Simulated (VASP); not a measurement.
# WCl6: molecular dynamics

How do the atoms of WCl6 move at these temperatures? The start is a cell from a database of measured crystal structures.

Method: PBEsol, no spin polarisation; plane waves and PAW (W, Cl), in VASP 6.6.1.

Report form: the programs' logs are mostly left out.

The database entry behind the starting cell is an old determination (1943), so it need not match the best structure at ambient conditions.

## (1) Set-up

It takes space group R-3 (No. 148, trigonal). Conventional cell: a = 6.088 Å, b = 6.088 Å, c = 16.680 Å, α = 90.00°, β = 90.00°, γ = 120.00°. Nearest to W lie 6 Cl at 2.24 Å. Cl has 1 W at 2.24 Å nearest. Farther neighbours and most contacts between anions are not listed.

## (2) Relax the host

The later steps need the crystal at this functional's own lattice; a raised cutoff keeps the stress reliable while the cell changes.

INCAR

```
SYSTEM = WCl6
PREC = Accurate
ENCUT = 350
EDIFF = 1E-06
NELM = 120
ISMEAR = 0
SIGMA = 0.1
LREAL = .FALSE.
ALGO = Normal
GGA = PS
NBANDS = 31
LASPH = .TRUE.
LORBIT = 11
LWAVE = .FALSE.
LCHARG = .FALSE.
KPAR = 4
IBRION = 2
NSW = 40
ISIF = 3
EDIFFG = -0.02
POTIM = 0.4
```

POSCAR

```
WCl6
1.0
    3.0440000000      1.7574542194      5.5600000000
   -3.0440000000      1.7574542194      5.5600000000
    0.0000000000     -3.5149084388      5.5600000000
W Cl
1 6
Direct
    0.0000000000      0.0000000000      0.0000000000
    0.9200000000      0.2150000000      0.6250000000
    0.2150000000      0.6250000000      0.9200000000
    0.6250000000      0.9200000000      0.2150000000
    0.0800000000      0.7850000000      0.3750000000
    0.7850000000      0.3750000000      0.0800000000
    0.3750000000      0.0800000000      0.7850000000
```

KPOINTS

```
Automatic mesh
0
Gamma
4 4 4
0 0 0
```

Potentials, in the order of the species: W and Cl (PBE family, release 64).

On the command line:

```sh
$ mpirun -np 4 vasp_std
```

Wall time 59 s (4 MPI ranks of Intel Xeon Platinum 8488C (Sapphire Rapids), shared host); peak memory 0.99 GiB.

This run has no spin polarisation, so a moment on W, if there is one, isn't seen. The gap is read on the k-mesh alone, so it is an upper bound where the band edges lie off the mesh. The PAW data sets were made with PBE, which is usual practice but a small mismatch for other functionals. The data set W keeps the semicore shell frozen, which is cheaper and a little less accurate. The run keeps the 6 symmetry operations of its start, so it cannot find a distortion of lower symmetry.

Step by step:

```
step  energy less that of the first step (eV)  largest force (eV/Å)  pressure (GPa)  volume (Å³)
   1                                   0.0000                1.2290            4.90       178.47
   2                                   0.0411                1.1862           -4.74       195.07
   3                                  -0.1910                0.2283           -0.27       185.95
   4                                  -0.1910                0.2244           -0.18       185.80
   5                                  -0.2095                0.1284           -0.10       185.64
   6                                  -0.2168                0.0239            0.00       185.45
   7                                  -0.2168                0.0201            0.01       185.44
   8                                  -0.2170                0.0190            0.00       185.47
```

```
conventional cell, symmetrised  before   after  change
                         a (Å)   6.088   6.223  +2.2 %
                         b (Å)   6.088   6.223  +2.2 %
                         c (Å)  16.680  16.591  -0.5 %
              volume (Å³/atom)   25.50   26.50  +3.9 %
```

The atoms that moved most (Å, as changes of fractional coordinates times the final cell):

```
atom      dx      dy      dz  length
 Cl7   0.014   0.028  -0.007   0.032
 Cl4  -0.014  -0.028   0.007   0.032
 Cl5   0.017  -0.026  -0.007   0.032
 Cl2  -0.017   0.026   0.007   0.032
 Cl6  -0.031  -0.002  -0.007   0.032
 Cl3   0.031   0.002   0.007   0.032
```

Final coordinates:

```cif
data_structure
_symmetry_space_group_name_H-M 'P 1'
_symmetry_Int_Tables_number 1
_cell_length_a 6.5949
_cell_length_b 6.5949
_cell_length_c 6.5949
_cell_angle_alpha 56.301
_cell_angle_beta 56.301
_cell_angle_gamma 56.301
_cell_volume 185.47
loop_
_atom_site_label
_atom_site_type_symbol
_atom_site_fract_x
_atom_site_fract_y
_atom_site_fract_z
_atom_site_occupancy
W1 W 0.00000 0.00000 0.00000 1
Cl2 Cl 0.92010 0.22055 0.62060 1
Cl3 Cl 0.22055 0.62060 0.92010 1
Cl4 Cl 0.62060 0.92010 0.22055 1
Cl5 Cl 0.07990 0.77945 0.37940 1
Cl6 Cl 0.77945 0.37940 0.07990 1
Cl7 Cl 0.37940 0.07990 0.77945 1
```

Numbers from this step:

| Quantity | Value |
| --- | --- |
| electronic cycles | 65 |
| electrons | 48 |
| free energy (TOTEN) | -31.65 eV |
| Fermi energy | 0.1552 eV |
| labelled metallic, from the levels on this mesh | no |
| gap on the k-mesh | 1.615 eV |
| least direct gap on the k-mesh | 1.648 eV |

The run ended after 8 ionic steps, 0.217 eV below its first step, once forces and stress met EDIFFG = -0.02.

## (3) Molecular dynamics

System of this step: WCl6. Symmetry: R-3, No. 148, trigonal system. Conventional cell: a = 6.223 Å, b = 6.223 Å, c = 16.591 Å, α = 90.00°, β = 90.00°, γ = 120.00°. Nearest to W lie 6 Cl at 2.29 Å. Nearest to Cl lie 1 W at 2.29 Å. Farther neighbours and most contacts between anions are not listed.

Few k-points, a looser threshold and, at fixed cell, a modest cutoff make many steps affordable, at some cost in the accuracy of forces and more in that of pressure. The electronic smearing is set to the highest ionic temperature of the stage, and to no less than 300 K.

INCAR

```
SYSTEM = WCl6
PREC = Normal
ENCUT = 230
EDIFF = 1E-04
NELM = 120
ISMEAR = -1
SIGMA = 0.0259
LREAL = Auto
ALGO = VeryFast
GGA = PS
LASPH = .TRUE.
LWAVE = .FALSE.
LCHARG = .FALSE.
NCORE = 4
IBRION = 0
NSW = 250
POTIM = 2
TEBEG = 100
TEEND = 100
ISYM = 0
ISIF = 2
NELMIN = 4
MAXMIX = 40
NBLOCK = 1
RANDOM_SEED = 563636 0 0
NWRITE = 1
MDALGO = 5
CSVR_PERIOD = 20
```

POSCAR

```
WCl6
1.0
   -6.2228592381     -3.5927694578      5.5303611498
    6.2228592395     -3.5927694554      5.5303611498
   -0.0000000013      7.1855389132      5.5303611498
W Cl
4 24
Direct
    0.0000000000      0.0000000000      0.0000000000
    0.5000000000      0.5000000000      0.0000000000
    0.5000000000      0.0000000000      0.5000000000
    0.0000000000      0.5000000000      0.5000000000
    0.4205725535      0.7703519602      0.5703248431
    0.9205725535      0.2703519602      0.5703248431
    0.9205725536      0.7703519602      0.0703248431
    0.4205725535      0.2703519602      0.0703248431
    0.7703519601      0.5703248431      0.4205725535
    0.2703519602      0.0703248431      0.4205725535
    0.2703519602      0.5703248431      0.9205725535
    0.7703519602      0.0703248431      0.9205725535
    0.5703248431      0.4205725536      0.7703519601
    0.0703248431      0.9205725536      0.7703519601
    0.0703248431      0.4205725536      0.2703519601
    0.5703248431      0.9205725536      0.2703519601
    0.5794274464      0.2296480399      0.4296751569
    0.0794274465      0.7296480399      0.4296751569
    0.0794274464      0.2296480399      0.9296751569
    0.5794274465      0.7296480399      0.9296751569
    0.2296480399      0.4296751569      0.5794274464
    0.7296480398      0.9296751569      0.5794274464
    0.7296480399      0.4296751569      0.0794274464
    0.2296480398      0.9296751569      0.0794274465
    0.4296751569      0.5794274464      0.2296480398
    0.9296751569      0.0794274465      0.2296480398
    0.9296751569      0.5794274465      0.7296480398
    0.4296751569      0.0794274465      0.7296480398
```

KPOINTS

```
Automatic mesh
0
Gamma
1 1 1
0 0 0
```

On the command line:

```sh
$ mpirun -np 4 vasp_gam
```

Run time: 7.3 min. Hardware: 4 MPI ranks; peak memory 0.55 GiB; 29 min of CPU time.

The trajectory, sampled:

```
time (fs)  T (K)  potential (meV/atom)
      2.0    103                   0.0
     36.0     93                   7.2
     68.0     74                  10.2
    102.0    102                   7.4
    134.0     85                  15.0
    168.0     93                  14.1
    202.0    121                  13.9
    234.0     97                  15.3
    268.0     67                  17.0
    300.0     84                  18.1
    334.0    132                  11.1
    368.0     96                  13.5
    400.0    111                  14.0
    434.0    116                   9.4
    466.0    101                  10.8
    500.0    101                  11.6
```

Mean square displacement at the end: W 0.028 Å², Cl 0.051 Å².

Positions (Å) and forces (eV/Å) at 500.0 fs:

```xyz
28
Lattice="-6.223 -3.593 5.530 6.223 -3.593 5.530 0.000 7.186 5.530" Properties=species:S:1:pos:R:3:forces:R:3 pbc="T T T"
W     0.029   -6.940   10.955    0.521   -0.279    0.190
W     0.048    3.444   11.050    0.422    0.451    0.159
W    -3.144    1.732    5.575   -0.145   -0.076   -0.436
W     3.055    1.722    5.564   -0.660    0.667    0.312
Cl    2.172   -0.159    9.872   -0.039   -0.001   -0.239
Cl   -4.195   -0.299    9.746   -0.126   -0.081    0.222
Cl   -0.921   -5.206    9.828    0.133   -0.160   -0.178
Cl   -0.904   -2.186    4.133    0.072   -0.039    0.134
Cl   -1.431   -1.747    9.651    0.266   -0.296    0.001
Cl   -1.278    1.819    4.262    0.068   -0.028   -0.227
Cl    2.020    3.478    9.882    0.021    0.268    0.030
Cl   -4.324    3.873    9.625   -0.206    0.072    0.073
Cl   -0.590    1.793    9.659   -0.459   -0.337   -0.120
Cl    5.377    2.181    9.636    0.109    0.232    0.193
Cl    1.992    0.069    4.439    0.155   -0.118   -0.159
Cl    2.091   -3.383    9.678    0.266    0.150    0.270
Cl   -2.106    0.085    6.752   -0.160   -0.046    0.152
Cl    4.042    0.244    6.967    0.243   -0.161   -0.139
Cl    1.056    5.886    6.798   -0.173   -0.231   -0.217
Cl    0.975    1.910   12.455    0.080   -0.195    0.091
Cl    1.252    1.786    7.024    0.099    0.115   -0.380
Cl    1.198   -1.909   12.388    0.059   -0.126    0.133
Cl   -1.857   -3.889    6.747   -0.237    0.043   -0.021
Cl    4.419   -3.394    6.737   -0.444   -0.152    0.240
Cl    0.833   -2.076    6.919   -0.069   -0.069   -0.339
Cl   -5.243   -1.851    6.878    0.087    0.314   -0.113
Cl   -2.269   -0.138   12.307    0.036   -0.014    0.048
Cl   -2.246    3.331    6.908    0.088    0.113    0.289
```

Numbers from this step:

| Item | Value |
| --- | --- |
| electronic cycles | 1020 |
| electrons | 192 |
| mean temperature over the second half | 97.69 K |
| mean potential energy over the second half | -4.458 eV/atom |

Second half of the stage. Table of pair distribution g(r) by r; read off at these points:

```
r (Å)  Cl-Cl   Cl-W   W-W
 0.04      0      0     0
 0.30      0      0     0
 0.64      0      0     0
 0.90      0      0     0
 1.16      0      0     0
 1.41      0      0     0
 1.76      0      0     0
 2.01      0      0     0
 2.27      0   30.7     0
 2.61      0      0     0
 2.87      0      0     0
 3.13   2.12      0     0
 3.21   5.20      0     0
 3.39   2.04      0     0
 3.64   2.87      0     0
 3.73   2.16      0     0
 3.99  0.828      0     0
 4.24  0.316  0.548     0
 4.59   1.30   1.65     0
 4.84   0.37   1.90     0
 5.01  0.966  0.571     0
 5.10  0.937  0.509     0
 5.36  0.424  0.695     0
 5.70  0.913   2.22     0
 5.96   1.31   1.21  3.56
```

Beyond half the shortest lattice vector, 4.5 Å, g(r) counts periodic images.

From every step, with the plain mean of all displacements taken off; figures from the saved frames alone differ a little. The mean square displacement by time:

```
time (fs)  W (Å²)  Cl (Å²)
       20  5.0e-4   0.0023
       40  0.0018    0.008
       60  0.0039   0.0153
       80  0.0066   0.0221
      100  0.0105   0.0298
      120  0.0168   0.0392
      140  0.0255   0.0479
      160  0.0349   0.0554
      180  0.0411   0.0637
      200  0.0447   0.0759
      220  0.0457   0.0889
      240  0.0454   0.0995
      260  0.0453    0.107
      280  0.0458    0.110
      300  0.0462    0.108
      320  0.0472      0.1
      340  0.0486   0.0901
      360  0.0502   0.0821
      380  0.0504   0.0755
      400  0.0487   0.0678
      420  0.0456   0.0610
      440  0.0417   0.0567
      460   0.038   0.0544
      480  0.0337   0.0525
```

## (4) Results

```
stage 1 (csvr, 100 to 100 K) : mean temperature over the second half 97.7 K
```

In words: Over the second half of the last stage the temperature averages 98 K, against a target of 100 K at its end. The stage lasts 498 fs, and over its second half the mean square displacements average 0.045 Å² for W and 0.079 Å² for Cl. In the last stage all atoms vibrate about fixed places. The run is short and the cell small, so averages carry sampling noise and a crystal can overheat past its melting point. Pair distances beyond half the cell's width count periodic images.

[Lines on the potential files, build, host, timing and source positions are cut from VASP's logs without a mark.]

[Logs are printed without paths, hosts, clocks, repeated set-up lines and the standing remarks that a program may print on its own settings, such as how far it seeks lower states.]

[Hosts, paths, dates, database ids (printed as entryN), source tags and the programs' standing remarks are cut or masked in the printed files.]

[Runs that stopped without an error message from VASP are left out.]
